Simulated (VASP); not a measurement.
# K3Li (Fm-3m) in VASP: notebook

One crystal, K3Li, is run at these levels: LDA; tasks: single point.

Program: VASP 6.6.1. These are calculated values, not measurements. Logs are shortened: lines on timing, memory, paths and dates and some standing lists are left out, and cuts for length are marked.

## (1) Starting point

It takes space group Fm-3m (No. 225, cubic). The conventional cell has a = 9.773 Å, b = 9.773 Å, c = 9.773 Å, α = 90.00°, β = 90.00°, γ = 90.00°. Around K (site symmetry -43m) lie 4 K at 4.23 Å and 4 Li at 4.23 Å. K (site symmetry m-3m) is surrounded by 8 K at 4.23 Å. Li (site symmetry m-3m) is surrounded by 8 K at 4.23 Å.

The cell comes from a database or a generator and needn't be the stable form of this composition.

## (2) Single point, LDA

INCAR

```
ALGO = Normal
EDIFF = 1E-6
ENCUT = 520
GGA = CA
ISIF = 2
ISMEAR = 1
LASPH = T
LCHARG = T
LELF = T
LREAL = F
LVHAR = T
LWAVE = F
NBANDS = 23
NELM = 60
PREC = Accurate
SIGMA = 0.1
```

KPOINTS

```
k-points
0
Gamma
  4 4 4
```

POSCAR

```
K3Li
1.0
    0.0000000000      4.8865404115      4.8865404115
    4.8865404115      0.0000000000      4.8865404115
    4.8865404115      4.8865404115      0.0000000000
K Li
3 1
Direct
    0.2500000000      0.2500000000      0.2500000000
    0.7500000000      0.7500000000      0.7500000000
    0.5000000000      0.5000000000      0.5000000000
    0.0000000000      0.0000000000      0.0000000000
```

Potentials or basis: VASP PAW LDA potentials, release 64 (K_sv, Li_sv).

The run is started by

```bash
cat potpaw_LDA.64/K_sv/POTCAR potpaw_LDA.64/Li_sv/POTCAR > POTCAR
mpirun -np 1 vasp_std > vasp.out
```

OUTCAR:

```text
EDIFF = 1E-6
   ENCUT = 520
   GGA = CA
   ISIF = 2
   ISMEAR = 1
   LASPH = T
   LREAL = F
   NELM = 60
   PREC = Accurate

 ion  position               nearest neighbor table
   1  0.250  0.250  0.250-
   2  0.750  0.750  0.750-
   3  0.500  0.500  0.500-
   4  0.000  0.000  0.000-

  LATTYP: Found a face centered cubic cell.
 ALAT       =     9.7730808230

  Lattice vectors:

 A1 = (   0.0000000000,   4.8865404115,   4.8865404115)
 A2 = (   4.8865404115,   0.0000000000,   4.8865404115)
 A3 = (   4.8865404115,   4.8865404115,   0.0000000000)

Analysis of symmetry for initial positions (statically):
=====================================================================
 Subroutine PRICEL returns:
 Original cell was already a primitive cell.

 Routine SETGRP: Setting up the symmetry group for a
 face centered cubic supercell.

 Subroutine GETGRP returns: Found 48 space group operations
 (whereof 48 operations were pure point group operations)
 out of a pool of 48 trial point group operations.

The static configuration has the point symmetry O_h .

Analysis of symmetry for dynamics (positions and initial velocities):
=====================================================================
 Subroutine PRICEL returns:
 Original cell was already a primitive cell.

 Routine SETGRP: Setting up the symmetry group for a
 face centered cubic supercell.

 Subroutine GETGRP returns: Found 48 space group operations
 (whereof 48 operations were pure point group operations)
 out of a pool of 48 trial point group operations.

The dynamic configuration has the point symmetry O_h .

 Subroutine INISYM returns: Found 48 space group operations
 (whereof 48 operations are pure point group operations),
 and found     1 'primitive' translations

----------------------------------------------------------------------------------------

                                     Primitive cell

  volume of cell :     233.3643

  direct lattice vectors                    reciprocal lattice vectors
     0.000000000  4.886540412  4.886540412    -0.102321880  0.102321880  0.102321880
     4.886540412  0.000000000  4.886540412     0.102321880 -0.102321880  0.102321880
     4.886540412  4.886540412  0.000000000     0.102321880  0.102321880 -0.102321880

  length of vectors
     6.910611723  6.910611723  6.910611723     0.177226694  0.177226694  0.177226694

  position of ions in fractional coordinates (direct lattice)
     0.250000000  0.250000000  0.250000000
     0.750000000  0.750000000  0.750000000
     0.500000000  0.500000000  0.500000000
     0.000000000  0.000000000  0.000000000

  ion indices of the primitive-cell ions
   primitive index   ion index
                 1           1
                 2           2
                 3           3
                 4           4

----------------------------------------------------------------------------------------

 KPOINTS: k-points

Automatic generation of k-mesh.
 Grid dimensions read from file:
 generate k-points for:    4    4    4

 Generating k-lattice:

  Cartesian coordinates                     Fractional coordinates (reciprocal lattice)
    -0.025580470  0.025580470  0.025580470     0.250000000  0.000000000  0.000000000
     0.025580470 -0.025580470  0.025580470     0.000000000  0.250000000  0.000000000
     0.025580470  0.025580470 -0.025580470     0.000000000  0.000000000  0.250000000

  Length of vectors
     0.044306674  0.044306674  0.044306674

  Shift w.r.t. Gamma in fractional coordinates (k-lattice)
     0.000000000  0.000000000  0.000000000

 Subroutine IBZKPT returns following result:
 ===========================================

 Found      8 irreducible k-points:

 Following reciprocal coordinates:
            Coordinates               Weight
  0.000000  0.000000  0.000000      1.000000
  0.250000  0.000000  0.000000      8.000000
  0.500000  0.000000  0.000000      4.000000
  0.250000  0.250000  0.000000      6.000000
  0.500000  0.250000  0.000000     24.000000
 -0.250000  0.250000  0.000000     12.000000
  0.500000  0.500000  0.000000      3.000000
 -0.250000  0.500000  0.250000      6.000000
   k-points           NKPTS =      8   k-points in BZ     NKDIM =      8   number of bands    NBANDS=     23
   number of dos      NEDOS =    301   number of ions     NIONS =      4
   total plane-waves  NPLWV = 157464
   dimension x,y,z NGX =    54 NGY =   54 NGZ =   54
   dimension x,y,z NGXF=   108 NGYF=  108 NGZF=  108
   ions per type =               3   1
   NGX,Y,Z   is equivalent  to a cutoff of  12.99, 12.99, 12.99 a.u.
   NGXF,Y,Z  is equivalent  to a cutoff of  25.98, 25.98, 25.98 a.u.
 SYSTEM =  unknown system
   PREC   = accura    normal or accurate (medium, high low for compatibility)
   ISTART =      0    job   : 0-new  1-cont  2-samecut
   ICHARG =      2    charge: 1-file 2-atom 10-const
   ISPIN  =      1    spin polarized calculation?
   LNONCOLLINEAR =      F non collinear calculations
   LSORBIT =      F    spin-orbit coupling
   LASPH  =      T    aspherical Exc in radial PAW
   ENCUT  =  520.0 eV  38.22 Ry    6.18 a.u.  12.85 12.85 12.85*2*pi/ulx,y,z
   NELM   =     60;   NELMIN=  2; NELMDL= -5     # of ELM steps
   EDIFF  = 0.1E-05   stopping-criterion for ELM
   LREAL  =      F    real-space projection
   EDIFFG = 0.1E-04   stopping-criterion for IOM
   NSW    =      0    number of steps for IOM
   IBRION =     -1    ionic relax: 0-MD 1-quasi-New 2-CG
   NFREE  =      0    steps in history (QN), initial steepest desc. (CG)
   ISIF   =      2    stress and relaxation
   ISYM   =      2    0-nonsym 1-usesym 2-fastsym
   POTIM  = 0.5000    time-step for ionic-motion
   TEBEG  =    0.0;   TEEND  =   0.0 temperature during run
   PSTRESS=    0.0 pullay stress
   NELECT =      30.0000    total number of electrons
   NUPDOWN=      -1.0000    fix difference up-down
   EMIN   =  10.00;   EMAX   =-10.00  energy-range for DOS
   EFERMI =   0.00;   METHOD = LEGACY
   ISMEAR =     1;   SIGMA  =   0.10  broadening in eV -4-tet -1-fermi 0-gaus
   EFERMI_NEDOS =   21; number of points for ismear=-14 and -15
   IALGO  =     38    algorithm
   IMIX   =      4    mixing-type and parameters
     AMIX     =   0.40;   BMIX     =  1.00
     AMIX_MAG =   1.60;   BMIX_MAG =  1.00
  volume/ion in A,a.u.               =      58.34       393.71
  Fermi-wavevector in a.u.,A,eV,Ry     =   0.826235  1.561358  9.288219  0.682665
  Thomas-Fermi vector in A             =   1.938232
   LORBIT       =      0    0 simple, 1 ext, 2 COOP (PROOUT), +10 PAW based schemes
   GGA     = CA    functional components
   LHFCALC =     F    Hartree Fock is set to
   AEXX    =    0.0000 exact exchange contribution
   IVDW    =     0    specifies the selected vdW correction
   LEPSILON=     F    determine dielectric tensor
   LRPA    =     F    only Hartree local field effects (RPA)
 non-spin polarized calculation
 Methfessel and Paxton  Order N= 1 SIGMA  =   0.10
  energy-cutoff  :      520.00
  volume of cell :      233.36
 maximum number of plane-waves:      6346
 NGX is ok and might be reduce to    54
   NGX = 25   NGY = 25   NGZ = 25

 number of electron      30.0000000 magnetization

 Free energy of the ion-electron system (eV)
  ---------------------------------------------------
  ext. energy  EPLUGINS =         0.00000000
  ---------------------------------------------------
  free energy    TOTEN  =        -5.09123479 eV

  energy without entropy =       -5.09234628  energy(sigma->0) =       -5.09160529

 E-fermi :  -0.1809     XC(G=0):  -6.1215

 val. band max:       -0.3088304852   @ k =  -0.2500   0.2500   0.0000
 cond. band min:      -0.1490257533   @ k =  -0.2500   0.2500   0.0000
 fundamental gap:      0.1598047319
 Fermi energy:        -0.1808552148

 k-point     1 :       0.0000    0.0000    0.0000
  band No.  band energies     occupation
      1     -47.1979      2.00000
      2     -31.9728      2.00000
      3     -31.8246      2.00000
      4     -31.8226      2.00000
      5     -15.7029      2.00000
      6     -15.7029      2.00000
[... 15 lines left out ...]
     22       1.9162      0.00000
     23       2.5721      0.00000

 k-point     2 :       0.2500    0.0000    0.0000
  band No.  band energies     occupation
      1     -47.1979      2.00000
      2     -31.9726      2.00000
      3     -31.8244      2.00000
      4     -31.8230      2.00000
      5     -15.7051      2.00000
      6     -15.7051      2.00000
[... 15 lines left out ...]
     22       2.2441      0.00000
     23       2.7824      0.00000

 k-point     3 :       0.5000    0.0000    0.0000
  band No.  band energies     occupation
      1     -47.1979      2.00000
      2     -31.9725      2.00000
      3     -31.8238      2.00000
      4     -31.8237      2.00000
      5     -15.7073      2.00000
      6     -15.7073      2.00000
[... 15 lines left out ...]
     22       2.7501      0.00000
     23       2.7501      0.00000

 k-point     4 :       0.2500    0.2500    0.0000
  band No.  band energies     occupation
      1     -47.1979      2.00000
      2     -31.9726      2.00000
      3     -31.8244      2.00000
      4     -31.8230      2.00000
      5     -15.7080      2.00000
      6     -15.7080      2.00000
[... 15 lines left out ...]
     22       2.6258      0.00000
     23       3.4756      0.00000

 k-point     5 :       0.5000    0.2500    0.0000
  band No.  band energies     occupation
      1     -47.1979      2.00000
      2     -31.9724      2.00000
      3     -31.8240      2.00000
      4     -31.8235      2.00000
      5     -15.7102      2.00000
      6     -15.7088      2.00000
[... 15 lines left out ...]
     22       2.8879      0.00000
     23       2.9526      0.00000

 k-point     6 :      -0.2500    0.2500    0.0000
  band No.  band energies     occupation
      1     -47.1979      2.00000
      2     -31.9725      2.00000
      3     -31.8241      2.00000
      4     -31.8234      2.00000
      5     -15.7074      2.00000
      6     -15.7056      2.00000
[... 15 lines left out ...]
     22       2.5627      0.00000
     23       3.0867      0.00000

 k-point     7 :       0.5000    0.5000    0.0000
  band No.  band energies     occupation
      1     -47.1979      2.00000
      2     -31.9724      2.00000
      3     -31.8242      2.00000
      4     -31.8234      2.00000
      5     -15.7130      2.00000
      6     -15.7130      2.00000
[... 15 lines left out ...]
     22       3.2427      0.00000
     23       3.3610      0.00000

 k-point     8 :      -0.2500    0.5000    0.2500
  band No.  band energies     occupation
      1     -47.1979      2.00000
      2     -31.9724      2.00000
      3     -31.8238      2.00000
      4     -31.8238      2.00000
      5     -15.7131      2.00000
      6     -15.7039      2.00000
[... 15 lines left out ...]
     22       3.2943      0.00000
     23       3.4228      0.00000

------------------------ aborting loop because EDIFF is reached ----------------------------------------

  FORCE on cell =-STRESS in cart. coord.  units (eV):
  Direction    XX          YY          ZZ          XY          YZ          ZX
  --------------------------------------------------------------------------------------
  -------------------------------------------------------------------------------------
  Total       -0.8350280     -0.8350280     -0.8350280      0.0000000      0.0000000      0.0000000
  in kB       -5.7329369     -5.7329369     -5.7329369      0.0000000      0.0000000      0.0000000
  external PRESSURE =      -5.7329369 kB  Pullay stress =       0.0000000 kB

 VOLUME and BASIS-vectors are now :
 -----------------------------------------------------------------------------
  energy-cutoff  :      520.00
  volume of cell :      233.36
      direct lattice vectors                 reciprocal lattice vectors
     0.000000000  4.886540412  4.886540412    -0.102321880  0.102321880  0.102321880
     4.886540412  0.000000000  4.886540412     0.102321880 -0.102321880  0.102321880
     4.886540412  4.886540412  0.000000000     0.102321880  0.102321880 -0.102321880

 POSITION                                       TOTAL-FORCE (eV/Angst)
 -----------------------------------------------------------------------------------
      2.44327      2.44327      2.44327         0.000000      0.000000      0.000000
      7.32981      7.32981      7.32981        -0.000000     -0.000000     -0.000000
      4.88654      4.88654      4.88654        -0.000000      0.000000      0.000000
      0.00000      0.00000      0.00000        -0.000000      0.000000      0.000000
 -----------------------------------------------------------------------------------
    total drift:                                0.000000      0.000000      0.000000

  FREE ENERGIE OF THE ION-ELECTRON SYSTEM (eV)
  ---------------------------------------------------
  free  energy   TOTEN  =        -5.0912347877 eV

  energy  without entropy=       -5.0923462833  energy(sigma->0) =       -5.09160529
```

Run time: 28 s. Hardware: 1 thread of Intel Xeon 6975P-C (Granite Rapids), shared host; peak memory 0.29 GiB.

What came out:

```yaml
Free_energy: -5.0912 eV
Band_gap_on_the_k_mesh: none (metal or under the smearing width)
```

Levels at points of the mesh, in eV from the Fermi level:
```
           k point  band 12  band 13  band 14  band 15  band 16  band 17  band 18  band 19
(0.00, 0.00, 0.00)   -15.34   -15.34    -2.38     1.23     1.23     1.23     2.05     2.05
(0.50, 0.00, 0.00)   -15.35   -15.35    -1.16    -1.13     1.03     1.03     1.84     1.84
(0.50, 0.50, 0.00)   -15.35   -15.35    -0.78    -0.76     0.44     0.70     0.70     0.83
```

Caveat: the cutoff is under 1.25 times the usual one of these potentials, so pressure, stress and relaxed cells hold a basis-set (Pulay) error.

[end of part 1 of 3]
